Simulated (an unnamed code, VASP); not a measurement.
# SnTe in two plane-wave programs

One calculation is typed for both programs; each brings its own data sets. How far apart do they land? The cell is taken from a series of runs on this material, whose earlier steps may have relaxed, scaled, displaced or heated it; both programs get it as it stands.

Calculated with the unnamed code; plane waves, with VASP 6.6.1 beside it; PBEsol.

**1. The structure**

The structure is orthorhombic, space group Amm2 (No. 38). The conventional cell has a = 4.144 Å, b = 4.142 Å, c = 7.140 Å, α = 90.00°, β = 90.00°, γ = 90.00°. Sn has 6 Te at 3.16 Å nearest. Nearest to Te lie 6 Sn at 3.16 Å. Farther neighbours and most contacts between anions are not listed.

**2. VASP: relaxation of cell and atoms, PBEsol, pair 1**

The relaxed volume is the usual yardstick between codes: in a stiff, nearly cubic crystal its relative difference is about their pressure difference at one cell divided by the bulk modulus.

Lines of VASP's logs that name or quote its potential files are left out.

Contents of INCAR:

```
SYSTEM = SnTe
PREC = Accurate
ENCUT = 500
EDIFF = 1E-07
NELM = 120
ISMEAR = 1
SIGMA = 0.2
LREAL = .FALSE.
ALGO = Normal
GGA = PS
NBANDS = 16
LORBIT = 11
LWAVE = .FALSE.
LCHARG = .FALSE.
ISIF = 3
IBRION = 2
NSW = 80
EDIFFG = -0.005
LASPH = .TRUE.
GGA_COMPAT = .FALSE.
NELMIN = 4
KPAR = 2
```

Contents of POSCAR:

```
SnTe
1.0
    4.1437510000      0.0000000000      0.0000000000
    0.0000000000      2.0711320000      3.5702370000
    0.0000000000     -2.0711320000      3.5702370000
Sn Te
1 1
Direct
    0.0000000000      0.0417703363      0.0417703363
    0.4999998793      0.7082297338      0.7082297338
```

Contents of KPOINTS:

```
Automatic mesh
0
Gamma
10 12 12
0 0 0
```

Potentials, in the order of the species: Sn_d and Te (PBE family, release 64).

Run with:

```console
$ mpirun -np 2 vasp_std
```

Numbers of over 12 decimals in the logs are rounded to 6 here.

Log:

```text
[banner, memory and clock lines left out]
running    2 mpi-ranks, on    1 nodes
 distrk:  each k-point on    1 cores,    2 groups
 distr:  one band on    1 cores,    1 groups

 POSCAR found type information on POSCAR SnTe
 POSCAR found :  2 types and       2 ions
|                                                                             |
|               ----> ADVICE to this user running VASP <----                  |
|                                                                             |
|     You enforced a specific xc type in the INCAR file but a different       |
|     [... a line on the potential file left out ...]
|     I HOPE YOU KNOW WHAT YOU ARE DOING!                                     |
|                                                                             |

 LDA part: xc-table for (Slater+PW92), standard interpolation
 POSCAR, INCAR and KPOINTS ok, starting setup
 FFT: planning ... GRIDC
 FFT: planning ... GRID_SOFT
 FFT: planning ... GRID
 WAVECAR not read
 entering main loop
       N       E                     dE             d eps       ncg     rms          rms(c)
DAV:   1     0.116934219565E+03    0.11693E+03   -0.88212E+03  8272   0.149E+03
DAV:   2     0.142071453792E+01   -0.11551E+03   -0.11313E+03  8984   0.337E+02
DAV:   3    -0.791573113706E+01   -0.93364E+01   -0.92531E+01 10584   0.846E+01
DAV:   4    -0.815461733139E+01   -0.23889E+00   -0.23883E+00  9936   0.148E+01
DAV:   5    -0.816433317190E+01   -0.97158E-02   -0.97157E-02 12328   0.280E+00    0.511E+00
DAV:   6    -0.809622181305E+01    0.68111E-01   -0.15130E-01 11440   0.304E+00    0.322E+00
DAV:   7    -0.809178731835E+01    0.44345E-02   -0.42076E-02 11360   0.130E+00    0.794E-01
DAV:   8    -0.809093163573E+01    0.85568E-03   -0.60192E-03 10408   0.641E-01    0.145E-01
DAV:   9    -0.809097113912E+01   -0.39503E-04   -0.52811E-04 10952   0.164E-01    0.464E-02
DAV:  10    -0.809096196885E+01    0.91703E-05   -0.46877E-05 10920   0.521E-02    0.252E-02
DAV:  11    -0.809096169554E+01    0.27331E-06   -0.14412E-05 11560   0.341E-02    0.141E-02
DAV:  12    -0.809096118497E+01    0.51056E-06   -0.75852E-07  9848   0.785E-03    0.721E-03
DAV:  13    -0.809096102828E+01    0.15669E-06   -0.93928E-08  7168   0.347E-03    0.123E-03
DAV:  14    -0.809096105419E+01   -0.25907E-07   -0.33414E-08  5528   0.185E-03
   1 F= -.80909611E+01 E0= -.80908410E+01  d E =-.809096E+01
 curvature:   0.00 expect dE= 0.000E+00 dE for cont linesearch  0.000E+00
 trial: gam= 0.00000 g(F)=  0.810E-06 g(S)=  0.206E-03 ort = 0.000E+00 (trialstep = 0.100E+01)
 search vector abs. value=  0.207E-03
 bond charge predicted
       N       E                     dE             d eps       ncg     rms          rms(c)
DAV:   1    -0.809187945014E+01   -0.91842E-03   -0.21443E-02 10624   0.150E+00    0.146E-01
DAV:   2    -0.809134880336E+01    0.53065E-03   -0.90140E-04 10584   0.402E-01    0.819E-02
DAV:   3    -0.809113014772E+01    0.21866E-03   -0.42804E-04 11560   0.325E-01    0.187E-02
DAV:   4    -0.809112456783E+01    0.55799E-05   -0.43031E-05 10432   0.633E-02    0.126E-02
DAV:   5    -0.809112241972E+01    0.21481E-05   -0.37095E-06 12000   0.248E-02    0.311E-03
DAV:   6    -0.809112243330E+01   -0.13580E-07   -0.32621E-07  8064   0.489E-03
   2 F= -.80911224E+01 E0= -.80909723E+01  d E =-.161379E-03
 trial-energy change:   -0.000161  1 .order   -0.000161   -0.000207   -0.000116
 step:   2.2737(harm=  2.2737)  dis= 0.00032  next Energy=    -8.091196 (dE=-0.235E-03)
 bond charge predicted
       N       E                     dE             d eps       ncg     rms          rms(c)
DAV:   1    -0.809242632714E+01   -0.13039E-02   -0.34724E-02 10568   0.191E+00    0.186E-01
DAV:   2    -0.809156824516E+01    0.85808E-03   -0.14662E-03 10560   0.499E-01    0.104E-01
DAV:   3    -0.809121363817E+01    0.35461E-03   -0.67882E-04 11304   0.397E-01    0.237E-02
DAV:   4    -0.809120481433E+01    0.88238E-05   -0.66253E-05 10432   0.797E-02    0.160E-02
DAV:   5    -0.809120163557E+01    0.31788E-05   -0.61181E-06 12072   0.318E-02    0.387E-03
DAV:   6    -0.809120166628E+01   -0.30711E-07   -0.50911E-07  8704   0.610E-03
   3 F= -.80912017E+01 E0= -.80910139E+01  d E =-.240612E-03
 curvature:  -1.14 expect dE=-0.400E-05 dE for cont linesearch -0.123E-06
 trial: gam=-0.00585 g(F)=  0.126E-06 g(S)=  0.339E-05 ort = 0.473E-05 (trialstep = 0.125E+01)
 search vector abs. value=  0.347E-05
 reached required accuracy - stopping structural energy minimisation
```

Hardware: 2 MPI ranks of Intel Xeon Platinum 8375C at 2.90GHz (Ice Lake), shared host.

OUTCAR, selected parts (step 2):

```text
ion  position               nearest neighbor table
   1  0.000  0.042  0.042-   2 3.16   2 3.16   2 3.16   2 3.16   2 3.16   2 3.16
   2  0.500  0.708  0.708-   1 3.16   1 3.16   1 3.16   1 3.16   1 3.16   1 3.16

  LATTYP: Found a base centered orthorhombic cell.
 ALAT       =     4.1422640000
 B/A-ratio  =     1.7238094916
 C/A-ratio  =     1.0003589824

 Subroutine GETGRP returns: Found  4 space group operations
 (whereof  4 operations were pure point group operations)

The static configuration has the point symmetry C_2v.

 Found    258 irreducible k-points:

   k-points           NKPTS =    258   k-points in BZ     NKDIM =    258   number of bands    NBANDS=     16

   dimension x,y,z NGX =    30 NGY =   30 NGZ =   30
   dimension x,y,z NGXF=    60 NGYF=   60 NGZF=   60

   ENCUT  =  500.0 eV  36.75 Ry    6.06 a.u.   7.56  7.53  7.53*2*pi/ulx,y,z

   NELECT =      20.0000    total number of electrons

 k-points in reciprocal lattice and weights: Automatic mesh
   0.00000000  0.00000000  0.00000000       0.001
   0.10000000  0.00000000  0.00000000       0.001
   0.20000000  0.00000000  0.00000000       0.001
   0.30000000  0.00000000  0.00000000       0.001
   0.40000000  0.00000000  0.00000000       0.001
   0.50000000  0.00000000  0.00000000       0.001
   0.00000000  0.08333333 -0.00000000       0.003
   0.10000000  0.08333333 -0.00000000       0.006
   0.20000000  0.08333333 -0.00000000       0.006
[...]
0.40000000  0.50000000  0.50000000       0.001
   0.50000000  0.50000000  0.50000000       0.001

 average (electrostatic) potential at core
       1-100.2415       2 -87.5141

 E-fermi :   6.6623

 k-point     1 :       0.0000    0.0000    0.0000
  band No.  band energies     occupation
    ...
      6      -5.9197      2.00000
      7       1.8337      2.00000
      8       3.7807      2.00000
      9       5.3966      2.00000
     10       5.4165      2.00000
     11       9.2977     -0.00000
     12       9.3131     -0.00000
     13      10.1151     -0.00000
     14      12.6021      0.00000
     15      12.7278      0.00000
    ...

 k-point     2 :       0.1000    0.0000    0.0000
  band No.  band energies     occupation
    ...
      6      -5.8494      2.00000
      7       1.2110      2.00000
      8       4.3477      2.00000
      9       5.4614      2.00000
     10       5.4811      2.00000
     11       9.3117     -0.00000
     12       9.3272     -0.00000
     13      10.3881     -0.00000
     14      12.2250      0.00000
     15      12.8199      0.00000
    ...

 k-point     3 :       0.2000    0.0000    0.0000
  band No.  band energies     occupation
    ...
      6      -5.6457      2.00000
      7       0.1461      2.00000
      8       5.2701      2.00000
      9       5.6448      2.00000
     10       5.6638      2.00000
     11       9.3279     -0.00000
     12       9.3439     -0.00000
     13      10.7632      0.00000
     14      11.8312      0.00000
     15      13.0696      0.00000
    ...

  Total       -0.0030148     -0.0098815      0.0058273      0.0000000      0.0000000      0.0000000
  in kB       -0.0785753     -0.2575426      0.1518779      0.0000000      0.0000000      0.0000000
  external PRESSURE =      -0.0614133 kB  Pullay stress =       0.0000000 kB

  energy-cutoff  :      500.00
  volume of cell :       61.47
      direct lattice vectors                 reciprocal lattice vectors
     4.132772644  0.000000000  0.000000000     0.241968307  0.000000000  0.000000000
     0.000000000  2.075119309  3.584031216     0.000000000  0.240950001  0.139507713
     0.000000000 -2.075119309  3.584031216     0.000000000 -0.240950001  0.139507713

 POSITION                                       TOTAL-FORCE (eV/Angst)
 -----------------------------------------------------------------------------------
      0.00000      0.00000      0.29973         0.000000      0.000000     -0.001144
      2.06639      0.00000      5.07632         0.000000      0.000000      0.001144
 -----------------------------------------------------------------------------------
    total drift:                                0.000101     -0.000000     -0.000083

  FREE ENERGIE OF THE ION-ELECTRON SYSTEM (eV)
  ---------------------------------------------------
  free  energy   TOTEN  =        -8.0912016663 eV

  energy  without entropy=       -8.0906382550  energy(sigma->0) =       -8.09101386

 reached required accuracy - stopping structural energy minimisation

 total charge
# of ion       s       p       d       tot
------------------------------------------
    1        1.346   0.760   9.982  12.088
    2        1.396   1.931   0.032   3.359
--------------------------------------------------
tot          2.742   2.691  10.015  15.447

[... 3 further parts left out ...]
```

CONTCAR:

```
SnTe
   1.00000000000000
     4.1327726438785062    0.0000000000000000    0.0000000000000000
     0.0000000000000000    2.0751193089638007    3.5840312160733729
     0.0000000000000000   -2.0751193089638007    3.5840312160733729
  Sn              Te
     1     1
Direct
     0.0000000000000000    0.0418148137681406    0.0418148137681406
     0.4999998792999989    0.7081852563318599    0.7081852563318599
```

The run keeps the 4 symmetry operations of its start, so it cannot find a distortion of lower symmetry.

**3. The unnamed code: relaxation of cell and atoms, PBEsol, pair 1**

The unnamed code runs on its PAW soft_1 files.

The same cell, functional, mesh and smearing now go to the unnamed code, which takes its cutoff from its data sets.

Contents of input.yaml:

```yaml
crystal:
  lattice:
    - [4.143750706, 0.0, 0.0]
    - [0.0, 2.0711318225, 3.5702374814]
    - [0.0, -2.0711318225, 3.5702374814]
  atoms:
    - { symbol: Sn, position: [0.0, 0.0417702988, 0.0417702988] }
    - { symbol: Te, position: [0.5, 0.7082297012, 0.7082297012] }
kpoints:
  mp_grid: { grid: [10, 12, 12] }
hamiltonian:
  xc: pbesol
  pseudopotentials: { kind: paw, paw: { folder: soft_1 }, xc_functional: pbe }
scf:
  occupations: { method: methfessel_paxton, width: 0.2 }
output:
  forces: true
  stress: true
  eigenvalues: true
relax:
  adjacent_minimum: "off"
  f_tol: 0.001
  max_steps: 60
  cell: { stress_tol: 0.01 }
```

Run with:

```console
$ dft run input.yaml --threads 4 --pin off --max-ram 10240MiB --backend cpu --events-out ev --progress --plain --runs-dir out
```

Log:

```text
Engine: dft, x86_64-unknown-linux-gnu
Pseudopotentials: kind: paw
Pseudopotential: Sn, paw, valence charge 14, recommended cutoff 420 eV (normal), soft_1/Sn.paw
Pseudopotential: Te, paw, valence charge 16, recommended cutoff 420 eV (normal), soft_1/Te.paw
Functional definition: PBEsol
  exchange = pbesol_x
  correlation = pbesol_c
Crystal: 2 atoms, lattice volume = 61.281 Å³
Basis set: ecut = 420 eV, 1177 PW (Γ), exchange–correlation on 60×60×60 points (8 copies of the dense FFT grid, shifted against one another)
Bands: 19, of which v1, the nominal top of the filled ones, is band 15 counted from 1 (14 counted from 0)
Symmetry: 4 space group operations
Space group: Amm2 (ITA 38), of the structure as read, at distance tolerance 3.9e-5 Å
k-points: 258 of 1440 (time reversal used)
Non-local potential: Sn, projectors of the file, l = 0: 2, l = 1: 2, l = 2: 2, l = 3: 1
Non-local potential: Te, projectors of the file, l = 0: 2, l = 1: 2, l = 2: 2, l = 3: 1
PAW form: soft (Blöchl's): semilocal exchange-correlation on the pseudo side does not see the compensation charge
PAW frozen core: Sn, regenerated for the run's functional, and the local potential with it (the file was generated under x = pbe(κ = 0.804, μ = 0.219515), c = pbe(β = 0.066725))
PAW frozen core: Te, regenerated for the run's functional, and the local potential with it (the file was generated under x = pbe(κ = 0.804, μ = 0.219515), c = pbe(β = 0.066725))
PAW one-centre angular grid: Sn, 590 points (default); XC on 64 Gauss nodes
PAW one-centre angular grid: Te, 590 points (default); XC on 64 Gauss nodes
Initial density: superposition of atomic densities (chi_scale 0.1, normalization cell, long waves kept (reshape's long-wave potential 0.00 eV rms))
Initial wavefunctions: pseudopotential atomic-orbital guess
Functional: x = pbesol(κ = 0.804, μ = 0.123457), c = pbesol(β = 0.046)
SCF iter   1: F=—  HF=-12851.777701 eV  |F-HF|=—  |Δ(HF+E_count)|=         —  Δρ=1.08e-2  dr2=8.85e-2  ethr=3.10e-3  ⟨swp⟩=6.4  Hψ=26111  notcnv=0
preconditioner: auto → Kerker (q_TF=auto, 2.422 Å⁻¹)  [metal: Δε(μ)=0.060 eV  Ē_g=8.697 eV  σ=0.200 eV  W_gap=0.25  n_scr=20 (ndim 8)  ℏωp=15.0 eV  f_vac=0.000  D(μ)=0.75/eV (n_scr^D=0)]
SCF iter   2: F=—  HF=-12851.767585 eV  |F-HF|=—  |Δ(HF+E_count)|=   1.01e-2  S|Δr|=    0.00e0  Δρ=7.26e-3  dr2=4.42e-2  ethr=2.95e-4  ⟨swp⟩=1.0  Hψ=6966  notcnv=0
SCF iter   3: F=—  HF=-12851.758953 eV  |F-HF|=—  |Δ(HF+E_count)|=   8.63e-3  S|Δr|=    0.00e0  Δρ=1.18e-3  dr2=1.63e-3  ethr=1.47e-4  ⟨swp⟩=2.3  Hψ=8638  notcnv=0
SCF iter   4: F=—  HF=-12851.759170 eV  |F-HF|=—  |Δ(HF+E_count)|=   2.18e-4  S|Δr|=    0.00e0  Δρ=6.23e-4  dr2=3.06e-4  ethr=5.44e-6  ⟨swp⟩=2.0  Hψ=8780  notcnv=0
SCF iter   5: F=—  HF=-12851.759079 eV  |F-HF|=—  |Δ(HF+E_count)|=   9.16e-5  S|Δr|=    0.00e0  Δρ=2.71e-4  dr2=8.45e-5  ethr=1.02e-6  ⟨swp⟩=2.0  Hψ=8781  notcnv=0
SCF iter   6: F=—  HF=-12851.759088 eV  |F-HF|=—  |Δ(HF+E_count)|=   8.94e-6  S|Δr|=    0.00e0  Δρ=1.13e-4  dr2=1.31e-5  ethr=2.82e-7  ⟨swp⟩=2.1  Hψ=6073  notcnv=0
SCF iter   7: F=—  HF=-12851.759086 eV  |F-HF|=—  |Δ(HF+E_count)|=   1.61e-6  S|Δr|=    0.00e0  Δρ=3.32e-5  dr2=9.24e-7  ethr=4.38e-8  ⟨swp⟩=3.0  Hψ=8759  notcnv=0
SCF iter   8: F=-12851.759086 eV  HF=-12851.759086 eV  |F-HF|=2.51e-8  |Δ(HF+E_count)|=   2.99e-7  S|Δr|=    0.00e0  Δρ=5.60e-6  dr2=2.38e-8  ethr=3.33e-10  ⟨swp⟩=5.2  Hψ=27835  notcnv=0
SCF 1 converged in 8 iterations: F = -12851.759086 eV  dr2 = 2.38e-8
  greatest PAW one-centre occupation: 0.998 electrons in one spin orbital (limit 2), on the Te atom at site 1 (counted from 0), in its partial waves of l = 2
relax step   1: F+E_penalty+E_count = -12851.75908587 eV  Δ(F+E_penalty+E_count) = +0.000e0 eV  max|allowed force component| = 2.771e-3 eV/Å  Δτ_max = 0.0000 Å  P = +0.046 GPa  Ω = 61.281 Å³  (8 SCF iters, dr2 threshold 1.00e-7 eV, accepted)
[...]
relax step   3: F+E_penalty+E_count = -12851.75933499 eV  Δ(F+E_penalty+E_count) = -3.327e-6 eV  max|allowed force component| = 3.109e-4 eV/Å  Δτ_max = 0.0001 Å  P = -0.023 GPa  Ω = 61.508 Å³  energy of the carried Pulay correction = -2.762e-5 eV  (4 SCF iters, dr2 threshold 7.59e-9 eV, accepted)
[...]
relax step   4: F+E_penalty+E_count = -12851.75934298 eV  Δ(F+E_penalty+E_count) = -7.992e-6 eV  max|allowed force component| = 4.611e-4 eV/Å  Δτ_max = 0.0002 Å  P = -0.010 GPa  Ω = 61.490 Å³  energy of the carried Pulay correction = -2.540e-5 eV  (4 SCF iters, dr2 threshold 3.61e-9 eV, accepted)
[...]
relax step   5: F+E_penalty+E_count = -12851.75934810 eV  Δ(F+E_penalty+E_count) = -5.114e-6 eV  max|allowed force component| = 2.265e-5 eV/Å  Δτ_max = 0.0002 Å  P = -0.000 GPa  Ω = 61.474 Å³  energy of the carried Pulay correction = -2.355e-5 eV  (4 SCF iters, dr2 threshold 1.15e-9 eV, accepted)
[...]
relax step   6: F+E_penalty+E_count = -12851.75937131 eV  Δ(F+E_penalty+E_count) = -2.322e-5 eV  max|allowed force component| = 2.106e-5 eV/Å  Δτ_max = 0.0000 Å  P = -0.000 GPa  Ω = 61.474 Å³  stress off target by 2.43e-3 GPa  SCF on the basis re-selected at this cell (its energy is not comparable with the rows above)  (6 SCF iters)
basis re-selected at this cell: Δ(F+E_penalty+E_count) = -2.322e-5 eV, ΔP = -0.000 GPa vs the last step (what re-selecting the basis moved, of the pressure what is left beyond the Pulay correction that the steps carried, after the strain that the cell walked since its last selection, with what the two solves' SCF thresholds leave and, on support functions, any second-order correction that the steps lacked; it is no m [...]
SCF converged after 6 iterations
Stability not checked: this state was not tested for a lower state beside it, because cold or Methfessel-Paxton smearing, or corrected tetrahedra, fill the levels in a way that the test cannot read (fill_not_monotonic; see scf.lower_state_search)
Free energy (F): -12851.759371 eV
Harris-Foulkes:  -12851.759371 eV  (|F-HF|=1.82e-12)
Internal energy: -12851.758762 eV  (E = F + TS)
E sigma→0 (E₀):  -12851.759219 eV
Entropy (-TS):   -0.000609 eV (-0.304 meV/atom)
Fermi energy:    9.457049 eV
--- Per-component energies (eV) ---
  E_band       = -348.849323
  E_kinetic    = 339.521474
  E_local      = -2659.452964  (includes V_loc(G=0)·N_el)
  E_nonlocal   = 215.222875
  E_hartree    = 1327.894844
  E_xc         = -246.499476
  E_vxc        = -182.492859  (∫ρ·V_xc dr)
  E_paw        = -8887.985036  (= ΣΔE_a)
  E_vpaw       = -717.437911  (= ΣTr[D̂ρ^β])
  E_aug_tail   = 0.000381  (compensation charges beyond the density's cutoff)
  E_ewald      = -2941.120511
  E_core_change = 0.659651  (= ΣΔE_core)
  E_smearing   = -0.000609  (= −TS)
  E_closure    = 0.000000  (closes the sum)
  Σ components = -12851.759371   (vs F -12851.759371, Δ=0.00e0)
--- Forces (eV/Å), atoms counted from 1 ---
  atom   1  Sn    -0.00000000     0.00000000    -0.00002107
  atom   2  Te    -0.00000000     0.00000000     0.00002106
  max |Σ_I F_I| component: 1.02e-8 eV/Å
--- Stress (GPa, compression-positive) ---
       -0.000291      -0.000000       0.000000
       -0.000000      -0.002430       0.000000
        0.000000       0.000000       0.001961
  P = ⅓ Tr σ = -0.0003 GPa (-0.003 kbar)
--- Band table (eV; the first three rows and the last of 258) ---
  k-point 0: bands = [... 11 lower, 4.6232, 6.5799, 8.1973, 8.1991, 12.1024, 12.1041, 12.9216, 15.3934]
  k-point 1: bands = [... 11 lower, 4.4539, 6.6514, 8.0571, 8.1011, 11.8476, 12.3252, 13.2224, 15.0464]
  k-point 2: bands = [... 11 lower, 3.9728, 6.8612, 7.7280, 7.9299, 11.3856, 12.8652, 13.9609, 14.2362]
  k-point 257: bands = [... 11 lower, 2.7648, 4.7581, 5.0154, 8.2528, 10.4281, 11.7499, 11.8395, 18.7594]
--- Relaxed structure (5 steps of the walk, 5 accepted, 1 SCFs on fresh bases) ---
  F+E_penalty+E_count = -12851.75937131 eV   max|allowed force component| = 2.106e-5 eV/Å   (the final SCF, on the basis selected at the relaxed cell)
  cell:  # Å, volume = 61.4744 Å³
    - [4.131495, 4.955588244421954e-19, 0]
    - [2.476904920309951e-19, 2.072796, 3.589224]
    - [-2.476904920309943e-19, -2.072796, 3.589224]
  atoms:
    - { symbol: Sn, position: [0, 0.041678, 0.041678] }
    - { symbol: Te, position: [0.500000, 0.708322, 0.708322] }
```

The job ended after 19 s (4 threads of Intel Xeon 6975P-C (Granite Rapids), shared host; peak memory 0.67 GiB).

**4. Comparison**

Known differences besides the potentials themselves: the data sets hold 30 valence electrons in the unnamed code (on its PAW soft_1 files) and 20 in VASP; the cutoff is 420 eV in the unnamed code and 500 eV in VASP; the unnamed code makes its cores anew for this functional, VASP keeps those of its PBE data sets; the unnamed code adds a Pulay correction to the stress that steers its cell, VASP none. Total energies have different zeros and are not compared.

Compared:

```
                                         quantity  unnamed  VASP  difference
                                      volume (Å³)   61.47  61.47     +0.00 %
edge a after relaxation, in the typed setting (Å)   4.131  4.133     -0.03 %
edge b after relaxation, in the typed setting (Å)   4.145  4.141     +0.08 %
```

Found at a tolerance of 0.01 Å, the end structures differ in symmetry: P-6m2 in the unnamed code, Amm2 in VASP; the atoms lie within 0.05 Å of each other, which can come from where the walks stopped or from unlike electronic states.

(Continued in part 2 of 2.)

[Lines on the potential files, build, host, timing and source positions are cut from VASP's logs without a mark.]

[Logs are printed without paths, hosts, clocks, repeated set-up lines and the standing remarks that a program may print on its own settings, such as how far it seeks lower states.]

[Hosts, paths, dates, database ids (printed as entryN), source tags and the programs' standing remarks are cut or masked in the printed files.]

[VASP runs that did not converge can be left out without a line of their own.]
